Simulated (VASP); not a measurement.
Write the native input for VASP 6.6.1 that does the following.

- Task: single point
- Functional: PBEsol
- Potentials or basis: VASP PAW PBE potentials, release 64 (Pt, Ag)
- Cutoff: 520 eV
- k mesh: 8 × 8 × 1
- Occupations: fermi-dirac, width 0.05 eV
- Spin: no spin polarisation
- Hubbard terms: Ag d U = 2 eV, Pt d U = 2 eV
- Dipole correction: yes
- Further INCAR settings: ALGO = Fast; EDIFF = 1e-06

The structure of Ag3Pt4 lies in POSCAR:

```
Ag3Pt4
1.0
    2.7953457527      0.0000000000      0.0000000000
   -1.3976728764      2.4208404343      0.0000000000
    0.0000000000      0.0000000000     29.2394945589
Pt Ag
4 3
Direct
    0.3333333333      0.6666666667      0.2565023819
    0.0000000000      0.0000000000      0.4188341273
    0.6666666667      0.3333333333      0.5811658727
    0.3333333333      0.6666666667      0.7434976181
    0.6666666667      0.3333333333      0.3376682546
    0.3333333333      0.6666666667      0.5000000000
    0.0000000000      0.0000000000      0.6623317454
```

One way to write it, as run:

INCAR

```
PREC = Accurate
ENCUT = 520
EDIFF = 1E-6
ISMEAR = -1
SIGMA = 0.05
LREAL = False
LASPH = True
NELM = 100
ALGO = Fast
ISIF = 2
LWAVE = False
LCHARG = False
LMAXMIX = 4
LDAU = True
LDAUTYPE = 2
LDAUL = 2 2
LDAUU = 2 2
LDAUJ = 0 0
LDAUPRINT = 1
LDIPOL = True
IDIPOL = 3
DIPOL = 0.5 0.5 0.500
GGA = PS
```

KPOINTS

```
Automatic mesh
0
Gamma
  8 8 1
```

Potentials or basis: VASP PAW PBE potentials, release 64 (Pt, Ag).

Command:

```sh
$ cat potpaw_PBE.64/Pt/POTCAR potpaw_PBE.64/Ag/POTCAR > POTCAR
$ mpirun -np 1 vasp_std > vasp.out
```

It gave:

```json
{
  "Largest force": "0.419 eV/Å",
  "Band gap on the k mesh": "none (metal or under the smearing width)"
}
```

Caveat: the PAW data sets were made with another functional, which shifts forces and pressure a little; U without spin polarisation on a metal has little footing; the U is typed as a test and isn't derived for this compound.

Run time: 4.4 min on 1 thread of Intel(R) Xeon(R) Platinum 8375C CPU @ 2.90GHz (Ice Lake), with other jobs on the host, peak memory 0.39 GiB.
